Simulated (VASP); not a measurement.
A run of VASP 6.6.1:

The input INCAR:

```
SYSTEM = CsAuBr3
PREC = Accurate
ENCUT = 600
EDIFF = 1E-7
ISMEAR = 0
SIGMA = 0.03
LREAL = .False.
LASPH = .True.
NELM = 80
ALGO = Normal
ISIF = 3
LWAVE = .False.
LCHARG = .False.
METAGGA = R2SCAN
LMIXTAU = .True.
IBRION = 2
NSW = 90
EDIFFG = -0.005
KPAR = 2
```

The input KPOINTS:

```
Automatic mesh
0
Gamma
  6 6 6
  0 0 0
```

Contents of POSCAR:

```
CsAuBr3                                 
1.0
   -3.9001168535      3.9001168535      5.7430297486
    3.9001168535     -3.9001168535      5.7430297486
    3.9001168535      3.9001168535     -5.7430297486
  Cs              Au              Br            
     2     2     6
Direct
     0.7500000000000000    0.2500000000000000    0.5000000000000000
     0.2500000000000000    0.7500000000000000    0.5000000000000000
     0.0000000000000000    0.0000000000000000    0.0000000000000000
     0.5000000000000000    0.5000000000000000    0.0000000000000000
     0.2258802635061535    0.2258802635061535    0.4517605270123070
     0.2258802635061535    0.7741197364938468    0.0000000000000000
     0.7741197364938468    0.7741197364938468    0.5482394729876930
     0.7741197364938468    0.2258802635061535    0.0000000000000000
     0.7125528325349874    0.7125528325349874    0.0000000000000000
     0.2874471674650126    0.2874471674650126    0.0000000000000000
```

Potentials or basis: VASP PAW PBE potentials, release 64 (Cs_sv, Au, Br).

Command:

```bash
$ cat potpaw_PBE.64/Cs_sv/POTCAR potpaw_PBE.64/Au/POTCAR potpaw_PBE.64/Br/POTCAR > POTCAR
$ mpirun -np 2 vasp_std > vasp.out
```

Hardware: 2 MPI ranks on AMD EPYC 9R14 (Zen 4) (shared host).

**Question.** How long does it take, and how much memory?

**Answer.** Wall time 28 min on 2 MPI ranks on AMD EPYC 9R14 (Zen 4) (shared host), peak memory 0.97 GiB a rank. Counts: scf iterations 22, k points 30, ion steps 1.
